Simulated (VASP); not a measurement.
# LuSe (Fm-3m) in VASP: notebook

LuSe is run at these levels: r2SCAN; tasks: single point, relaxation of cell and atoms.

Everything below comes from runs of VASP 6.6.1. Logs are shortened: lines on timing, memory, paths and dates and some standing lists are left out, and cuts for length are marked.

### Step 1. The cell of the first run

The structure is cubic, space group Fm-3m (No. 225). The conventional cell has a = 5.645 Å, b = 5.645 Å, c = 5.645 Å, α = 90.00°, β = 90.00°, γ = 90.00°. Within 3.7 Å of Lu (site symmetry m-3m) lie 6 Se at 2.82 Å. Within 3.7 Å of Se (site symmetry m-3m) lie 6 Lu at 2.82 Å.

### Step 2. Single point, r2SCAN

File POSCAR:

```
LuSe
1.0
    0.0000000000      2.8223527200      2.8223527200
    2.8223527200      0.0000000000      2.8223527200
    2.8223527200      2.8223527200      0.0000000000
Lu Se
1 1
Direct
    0.0000000000      0.0000000000      0.0000000000
    0.5000000000      0.5000000000      0.5000000000
```

File INCAR.step1:

```
ALGO     = Normal         # electronic algorithm
EDIFF    = 1E-4           # SCF threshold, eV
ENCUT    = 520            # plane-wave cutoff, eV
GGA      = PE             # functional
ISMEAR   = -1             # smearing method
LASPH    = T              # aspherical terms in the spheres
LCHARG   = F              # write CHGCAR
LREAL    = F              # projectors in reciprocal space
LWAVE    = T              # write WAVECAR
NBANDS   = 22             # bands
NELM     = 100            # most SCF steps
PREC     = Accurate       # precision mode
SIGMA    = 0.1            # smearing width, eV
```

File INCAR.step2:

```
ALGO     = Normal         # electronic algorithm
EDIFF    = 1E-6           # SCF threshold, eV
ENCUT    = 520            # plane-wave cutoff, eV
ISIF     = 2              # what is computed and relaxed
ISMEAR   = -1             # smearing method
ISTART   = 1            
LASPH    = T              # aspherical terms in the spheres
LCHARG   = F              # write CHGCAR
LMIXTAU  = T            
LREAL    = F              # projectors in reciprocal space
LWAVE    = F              # write WAVECAR
METAGGA  = R2SCAN         # meta-GGA
NBANDS   = 22             # bands
NELM     = 100            # most SCF steps
PREC     = Accurate       # precision mode
SIGMA    = 0.1            # smearing width, eV
```

File KPOINTS:

```
k-points
0
Gamma
  10 10 10
```

Potentials or basis: VASP PAW PBE potentials, release 64 (Lu, Se).

On the command line:

```bash
$ cat potpaw_PBE.64/Lu/POTCAR potpaw_PBE.64/Se/POTCAR > POTCAR
$ cp INCAR.step1 INCAR
$ mpirun -np 1 vasp_std > vasp.out
$ cp INCAR.step2 INCAR
$ mpirun -np 1 vasp_std > vasp.out
```

OUTCAR:

```text
EDIFF = 1E-6
   ENCUT = 520
   ISIF = 2
   ISMEAR = -1
   ISTART = 1
   LASPH = T
   LREAL = F
   METAGGA = R2SCAN
   NELM = 100
   PREC = Accurate

 ion  position               nearest neighbor table
   1  0.000  0.000  0.000-   2 2.82   2 2.82   2 2.82   2 2.82   2 2.82   2 2.82
   2  0.500  0.500  0.500-   1 2.82   1 2.82   1 2.82   1 2.82   1 2.82   1 2.82

  LATTYP: Found a face centered cubic cell.
 ALAT       =     5.6447054400

  Lattice vectors:

 A1 = (   0.0000000000,   2.8223527200,   2.8223527200)
 A2 = (   2.8223527200,   0.0000000000,   2.8223527200)
 A3 = (   2.8223527200,   2.8223527200,   0.0000000000)

Analysis of symmetry for initial positions (statically):
=====================================================================
 Subroutine PRICEL returns:
 Original cell was already a primitive cell.

 Routine SETGRP: Setting up the symmetry group for a
 face centered cubic supercell.

 Subroutine GETGRP returns: Found 48 space group operations
 (whereof 48 operations were pure point group operations)
 out of a pool of 48 trial point group operations.

The static configuration has the point symmetry O_h .

Analysis of symmetry for dynamics (positions and initial velocities):
=====================================================================
 Subroutine PRICEL returns:
 Original cell was already a primitive cell.

 Routine SETGRP: Setting up the symmetry group for a
 face centered cubic supercell.

 Subroutine GETGRP returns: Found 48 space group operations
 (whereof 48 operations were pure point group operations)
 out of a pool of 48 trial point group operations.

The dynamic configuration has the point symmetry O_h .

 Subroutine INISYM returns: Found 48 space group operations
 (whereof 48 operations are pure point group operations),
 and found     1 'primitive' translations

----------------------------------------------------------------------------------------

                                     Primitive cell

  volume of cell :      44.9639

  direct lattice vectors                    reciprocal lattice vectors
     0.000000000  2.822352720  2.822352720    -0.177157163  0.177157163  0.177157163
     2.822352720  0.000000000  2.822352720     0.177157163 -0.177157163  0.177157163
     2.822352720  2.822352720  0.000000000     0.177157163  0.177157163 -0.177157163

  length of vectors
     3.991409494  3.991409494  3.991409494     0.306845207  0.306845207  0.306845207

  position of ions in fractional coordinates (direct lattice)
     0.000000000  0.000000000  0.000000000
     0.500000000  0.500000000  0.500000000

  ion indices of the primitive-cell ions
   primitive index   ion index
                 1           1
                 2           2

----------------------------------------------------------------------------------------

 KPOINTS: k-points

Automatic generation of k-mesh.
 Grid dimensions read from file:
 generate k-points for:   10   10   10

 Generating k-lattice:

  Cartesian coordinates                     Fractional coordinates (reciprocal lattice)
    -0.017715716  0.017715716  0.017715716     0.100000000  0.000000000  0.000000000
     0.017715716 -0.017715716  0.017715716     0.000000000  0.100000000  0.000000000
     0.017715716  0.017715716 -0.017715716     0.000000000  0.000000000  0.100000000

  Length of vectors
     0.030684521  0.030684521  0.030684521

  Shift w.r.t. Gamma in fractional coordinates (k-lattice)
     0.000000000  0.000000000  0.000000000

 Subroutine IBZKPT returns following result:
 ===========================================

 Found     47 irreducible k-points:

 Following reciprocal coordinates:
            Coordinates               Weight
  0.000000  0.000000  0.000000      1.000000
  0.100000  0.000000  0.000000      8.000000
  0.200000  0.000000  0.000000      8.000000
  0.300000  0.000000  0.000000      8.000000
  0.400000  0.000000  0.000000      8.000000
  0.500000  0.000000  0.000000      4.000000
[... 16 lines left out ...]
  0.300000  0.300000  0.000000      6.000000
  0.400000  0.300000  0.000000     24.000000
 [... further k-points ...]
   k-points           NKPTS =     47   k-points in BZ     NKDIM =     47   number of bands    NBANDS=     22
   number of dos      NEDOS =    301   number of ions     NIONS =      2
   total plane-waves  NPLWV =  27000
   dimension x,y,z NGX =    30 NGY =   30 NGZ =   30
   dimension x,y,z NGXF=    60 NGYF=   60 NGZF=   60
   ions per type =               1   1
   NGX,Y,Z   is equivalent  to a cutoff of  12.50, 12.50, 12.50 a.u.
   NGXF,Y,Z  is equivalent  to a cutoff of  24.99, 24.99, 24.99 a.u.
 SYSTEM =  unknown system
   PREC   = accura    normal or accurate (medium, high low for compatibility)
   ISTART =      1    job   : 0-new  1-cont  2-samecut
   ICHARG =      0    charge: 1-file 2-atom 10-const
   ISPIN  =      1    spin polarized calculation?
   LNONCOLLINEAR =      F non collinear calculations
   LSORBIT =      F    spin-orbit coupling
   LASPH  =      T    aspherical Exc in radial PAW
   ENCUT  =  520.0 eV  38.22 Ry    6.18 a.u.   7.42  7.42  7.42*2*pi/ulx,y,z
   NELM   =    100;   NELMIN=  2; NELMDL=  0     # of ELM steps
   EDIFF  = 0.1E-05   stopping-criterion for ELM
   LREAL  =      F    real-space projection
   EDIFFG = 0.1E-04   stopping-criterion for IOM
   NSW    =      0    number of steps for IOM
   IBRION =     -1    ionic relax: 0-MD 1-quasi-New 2-CG
   NFREE  =      0    steps in history (QN), initial steepest desc. (CG)
   ISIF   =      2    stress and relaxation
   ISYM   =      2    0-nonsym 1-usesym 2-fastsym
   POTIM  = 0.5000    time-step for ionic-motion
   TEBEG  =    0.0;   TEEND  =   0.0 temperature during run
   PSTRESS=    0.0 pullay stress
   NELECT =      31.0000    total number of electrons
   NUPDOWN=      -1.0000    fix difference up-down
   EMIN   =  10.00;   EMAX   =-10.00  energy-range for DOS
   EFERMI =   0.00;   METHOD = LEGACY
   ISMEAR =    -1;   SIGMA  =   0.10  broadening in eV -4-tet -1-fermi 0-gaus
   EFERMI_NEDOS =   21; number of points for ismear=-14 and -15
   IALGO  =     38    algorithm
   IMIX   =      4    mixing-type and parameters
     AMIX     =   0.40;   BMIX     =  1.00
     AMIX_MAG =   1.60;   BMIX_MAG =  1.00
  volume/ion in A,a.u.               =      22.48       151.72
  Fermi-wavevector in a.u.,A,eV,Ry     =   1.446241  2.733000 28.458137  2.091614
  Thomas-Fermi vector in A             =   2.564332
   LORBIT       =      0    0 simple, 1 ext, 2 COOP (PROOUT), +10 PAW based schemes
   METAGGA = R2SCAN    functional components
   LHFCALC =     F    Hartree Fock is set to
   AEXX    =    0.0000 exact exchange contribution
   IVDW    =     0    specifies the selected vdW correction
   LEPSILON=     F    determine dielectric tensor
   LRPA    =     F    only Hartree local field effects (RPA)
 non-spin polarized calculation
  energy-cutoff  :      520.00
  volume of cell :       44.96
 maximum number of plane-waves:      1243
 NGX is ok and might be reduce to    30
   NGX = 15   NGY = 15   NGZ = 15

 number of electron      31.0000003 magnetization

 Free energy of the ion-electron system (eV)
  ---------------------------------------------------
  ext. energy  EPLUGINS =         0.00000000
  ---------------------------------------------------
  free energy    TOTEN  =       -55.91258452 eV

  energy without entropy =      -55.87957128  energy(sigma->0) =      -55.89607790

 E-fermi :   5.8952     XC(G=0): -11.5970

 val. band max:        5.8845727695   @ k =   0.2000   0.0000   0.0000
 cond. band min:       5.9176523215   @ k =  -0.3000   0.5000   0.2000
 fundamental gap:      0.0330795520
 Fermi energy:         5.8951848698

 k-point     1 :       0.0000    0.0000    0.0000
  band No.  band energies     occupation
      1     -53.5983      2.00000
      2     -23.6099      2.00000
      3     -23.6098      2.00000
      4     -23.6098      2.00000
      5     -10.7748      2.00000
      6      -0.9537      2.00000
[... 14 lines left out ...]
     21       6.5374      0.00324
     22      12.7110      0.00000

 k-point     2 :       0.1000    0.0000    0.0000
  band No.  band energies     occupation
      1     -53.5979      2.00000
      2     -23.6258      2.00000
      3     -23.6110      2.00000
      4     -23.6109      2.00000
      5     -10.6760      2.00000
      6      -0.9690      2.00000
[... 14 lines left out ...]
     21       7.0207      0.00003
     22      13.1491      0.00000

 k-point     3 :       0.2000    0.0000    0.0000
  band No.  band energies     occupation
      1     -53.5968      2.00000
      2     -23.6674      2.00000
      3     -23.6140      2.00000
      4     -23.6139      2.00000
      5     -10.4048      2.00000
      6      -1.0366      2.00000
[... 14 lines left out ...]
     21       8.5643      0.00000
     22      13.8465      0.00000

 k-point     4 :       0.3000    0.0000    0.0000
  band No.  band energies     occupation
      1     -53.5955      2.00000
      2     -23.7180      2.00000
      3     -23.6177      2.00000
      4     -23.6176      2.00000
      5     -10.0384      2.00000
      6      -1.3425      2.00000
[... 14 lines left out ...]
     21       9.7438      0.00000
     22      13.1729      0.00000

 k-point     5 :       0.4000    0.0000    0.0000
  band No.  band energies     occupation
      1     -53.5944      2.00000
      2     -23.7583      2.00000
      3     -23.6207      2.00000
      4     -23.6207      2.00000
      5      -9.7078      2.00000
      6      -1.9669      2.00000
[... 417 lines left out ...]
 k-point    22 :      -0.2000    0.2000    0.0000
  band No.  band energies     occupation
      1     -53.5950      2.00000
      2     -23.7080      2.00000
      3     -23.6478      2.00000
      4     -23.6154      2.00000
      5      -9.9853      2.00000
      6      -1.2952      2.00000
[... 14 lines left out ...]
     21      11.0975      0.00000
     22      13.4236      0.00000

 k-point    23 :       0.3000    0.3000    0.0000
  band No.  band energies     occupation
      1     -53.5945      2.00000
      2     -23.6986      2.00000
      3     -23.6432      2.00000
      4     -23.6431      2.00000
      5     -10.0615      2.00000
      6      -1.0717      2.00000
[... 14 lines left out ...]
     21      11.5234      0.00000
     22      13.6290      0.00000

 k-point    24 :       0.4000    0.3000    0.0000
  band No.  band energies     occupation
      1     -53.5937      2.00000
      2     -23.7173      2.00000
      3     -23.6526      2.00000
      4     -23.6484      2.00000
      5      -9.9323      2.00000
      6      -1.0907      2.00000
[... 14 lines left out ...]
     21      10.4156      0.00000
     22      13.5426      0.00000

 [... further k-points ...]
[... 5 lines left out ...]
  --------------------------------------------------------------------------------------
  -------------------------------------------------------------------------------------
  Total       -0.3611371     -0.3611371     -0.3611371      0.0000000      0.0000000     -0.0000000
  in kB      -12.8682287    -12.8682287    -12.8682287      0.0000000      0.0000000     -0.0000000
  external PRESSURE =     -12.8682287 kB  Pullay stress =       0.0000000 kB

 VOLUME and BASIS-vectors are now :
 -----------------------------------------------------------------------------
  energy-cutoff  :      520.00
  volume of cell :       44.96
      direct lattice vectors                 reciprocal lattice vectors
     0.000000000  2.822352720  2.822352720    -0.177157163  0.177157163  0.177157163
     2.822352720  0.000000000  2.822352720     0.177157163 -0.177157163  0.177157163
     2.822352720  2.822352720  0.000000000     0.177157163  0.177157163 -0.177157163

 POSITION                                       TOTAL-FORCE (eV/Angst)
 -----------------------------------------------------------------------------------
      0.00000      0.00000      0.00000         0.000000      0.000000      0.000000
      2.82235      2.82235      2.82235        -0.000000     -0.000000     -0.000000
 -----------------------------------------------------------------------------------
    total drift:                               -0.000000      0.000000      0.000000

  FREE ENERGIE OF THE ION-ELECTRON SYSTEM (eV)
  ---------------------------------------------------
  free  energy   TOTEN  =       -55.9125845215 eV

  energy  without entropy=      -55.8795712767  energy(sigma->0) =      -55.89607790
```

Wall time 5.8 min (1 thread of Intel Xeon 8259CL, shared host); peak memory 0.21 GiB.

Results:

```yaml
Free_energy: -55.9126 eV
Pressure: -1.3 GPa
Band_gap_on_the_k_mesh: zero (an odd number of electrons rules out a gap without spin polarisation)
```

Caveat: the PAW data sets were made with another functional, which shifts forces and pressure a little; spin-orbit coupling is left out, which moves the levels of the heavy elements.

### Step 3. Single point, r2SCAN

This run uses another cell than the first one, of 22.92 Å³/atom.

File POSCAR:

```
LuSe
1.0
    0.0000000000      2.8406802000      2.8406802000
    2.8406802000      0.0000000000      2.8406802000
    2.8406802000      2.8406802000      0.0000000000
Lu Se
1 1
Direct
    0.0000000000      0.0000000000      0.0000000000
    0.5000000000      0.5000000000      0.5000000000
```

File INCAR.step1:

```
PREC = Accurate
ENCUT = 520
ISMEAR = -1
SIGMA = 0.1
LREAL = F
LASPH = T
NELM = 100
NBANDS = 22
GGA = PE
ALGO = Normal
EDIFF = 1E-4
LWAVE = T
LCHARG = F
```

File INCAR.step2:

```
PREC = Accurate
ENCUT = 520
EDIFF = 1E-6
ISMEAR = -1
SIGMA = 0.1
LREAL = F
LASPH = T
NELM = 100
ALGO = Normal
ISIF = 2
LWAVE = F
LCHARG = F
METAGGA = R2SCAN
LMIXTAU = T
NBANDS = 22
ISTART = 1
```

File KPOINTS:

```
regular mesh
0
Gamma
  10 10 10
```

Potentials or basis: VASP PAW PBE potentials, release 64 (Lu, Se).

On the command line:

```bash
$ cat potpaw_PBE.64/Lu/POTCAR potpaw_PBE.64/Se/POTCAR > POTCAR
$ cp INCAR.step1 INCAR
$ mpirun -np 1 vasp_std > vasp.out
$ cp INCAR.step2 INCAR
$ mpirun -np 1 vasp_std > vasp.out
```

OUTCAR:

```text
PREC = Accurate
   ENCUT = 520
   EDIFF = 1E-6
   ISMEAR = -1
   LREAL = F
   LASPH = T
   NELM = 100
   ISIF = 2
   METAGGA = R2SCAN
   ISTART = 1

 ion  position               nearest neighbor table
   1  0.000  0.000  0.000-   2 2.84   2 2.84   2 2.84   2 2.84   2 2.84   2 2.84
   2  0.500  0.500  0.500-   1 2.84   1 2.84   1 2.84   1 2.84   1 2.84   1 2.84

  LATTYP: Found a face centered cubic cell.
 ALAT       =     5.6813604000

  Lattice vectors:

 A1 = (   0.0000000000,   2.8406802000,   2.8406802000)
 A2 = (   2.8406802000,   0.0000000000,   2.8406802000)
 A3 = (   2.8406802000,   2.8406802000,   0.0000000000)

Analysis of symmetry for initial positions (statically):
=====================================================================
 Subroutine PRICEL returns:
 Original cell was already a primitive cell.

 Routine SETGRP: Setting up the symmetry group for a
 face centered cubic supercell.

 Subroutine GETGRP returns: Found 48 space group operations
 (whereof 48 operations were pure point group operations)
 out of a pool of 48 trial point group operations.

[... 151 lines left out ...]

 number of electron      31.0000009 magnetization

 Free energy of the ion-electron system (eV)
  ---------------------------------------------------
  ext. energy  EPLUGINS =         0.00000000
  ---------------------------------------------------
  free energy    TOTEN  =       -55.90229802 eV

  energy without entropy =      -55.86839951  energy(sigma->0) =      -55.88534876

 E-fermi :   5.7695     XC(G=0): -11.4898

 val. band max:        5.7465686214   @ k =   0.2000   0.0000   0.0000
 cond. band min:       5.7909797947   @ k =  -0.3000   0.5000   0.2000
 fundamental gap:      0.0444111734
 Fermi energy:         5.7695419235

 k-point     1 :       0.0000    0.0000    0.0000
  band No.  band energies     occupation
      1     -53.7839      2.00000
      2     -23.7913      2.00000
      3     -23.7912      2.00000
      4     -23.7912      2.00000
      5     -10.8207      2.00000
      6      -1.1212      2.00000
[... 589 lines left out ...]
     21      10.1672      0.00000
     22      13.2555      0.00000

 [... further k-points ...]
[... 5 lines left out ...]
  --------------------------------------------------------------------------------------
  -------------------------------------------------------------------------------------
  Total       -0.8107850     -0.8107850     -0.8107850      0.0000000      0.0000000      0.0000000
  in kB      -28.3347423    -28.3347423    -28.3347423      0.0000000      0.0000000      0.0000000
  external PRESSURE =     -28.3347423 kB  Pullay stress =       0.0000000 kB

 VOLUME and BASIS-vectors are now :
 -----------------------------------------------------------------------------
  energy-cutoff  :      520.00
  volume of cell :       45.85
      direct lattice vectors                 reciprocal lattice vectors
     0.000000000  2.840680200  2.840680200    -0.176014181  0.176014181  0.176014181
     2.840680200  0.000000000  2.840680200     0.176014181 -0.176014181  0.176014181
     2.840680200  2.840680200  0.000000000     0.176014181  0.176014181 -0.176014181

 POSITION                                       TOTAL-FORCE (eV/Angst)
 -----------------------------------------------------------------------------------
      0.00000      0.00000      0.00000         0.000000      0.000000      0.000000
      2.84068      2.84068      2.84068        -0.000000     -0.000000     -0.000000
 -----------------------------------------------------------------------------------
    total drift:                               -0.000000      0.000000      0.000000

  FREE ENERGIE OF THE ION-ELECTRON SYSTEM (eV)
  ---------------------------------------------------
  free  energy   TOTEN  =       -55.9022980154 eV

  energy  without entropy=      -55.8683995110  energy(sigma->0) =      -55.88534876
```

Wall time 5.9 min (1 thread of Intel Xeon 8259CL, shared host); peak memory 0.22 GiB.

What came out:

```
Free energy            : -55.9023 eV
Pressure               : -2.8 GPa
Band gap on the k mesh : zero (an odd number of electrons rules out a gap without spin polarisation)
```

Levels at points of the mesh, in eV from the Fermi level:
| k point | band 12 | band 13 | band 14 | band 15 | band 16 | band 17 | band 18 | band 19 | band 20 | band 21 |
| --- | --- | --- | --- | --- | --- | --- | --- | --- | --- | --- |
| (0.00, 0.00, 0.00) | -6.74 | -3.57 | -3.57 | -3.57 | -0.23 | -0.23 | -0.23 | 0.23 | 0.64 | 0.64 |
| (0.50, 0.00, 0.00) | -6.74 | -6.74 | -5.57 | -5.57 | 1.55 | 2.50 | 2.59 | 2.59 | 5.41 | 5.41 |
| (0.50, 0.50, 0.00) | -6.74 | -6.59 | -4.66 | -4.66 | -2.31 | 1.14 | 1.85 | 3.56 | 3.56 | 3.91 |

Caveat: the PAW data sets were made with another functional, which shifts forces and pressure a little; spin-orbit coupling is left out, which moves the levels of the heavy elements.

(Continued in part 2 of 2.)
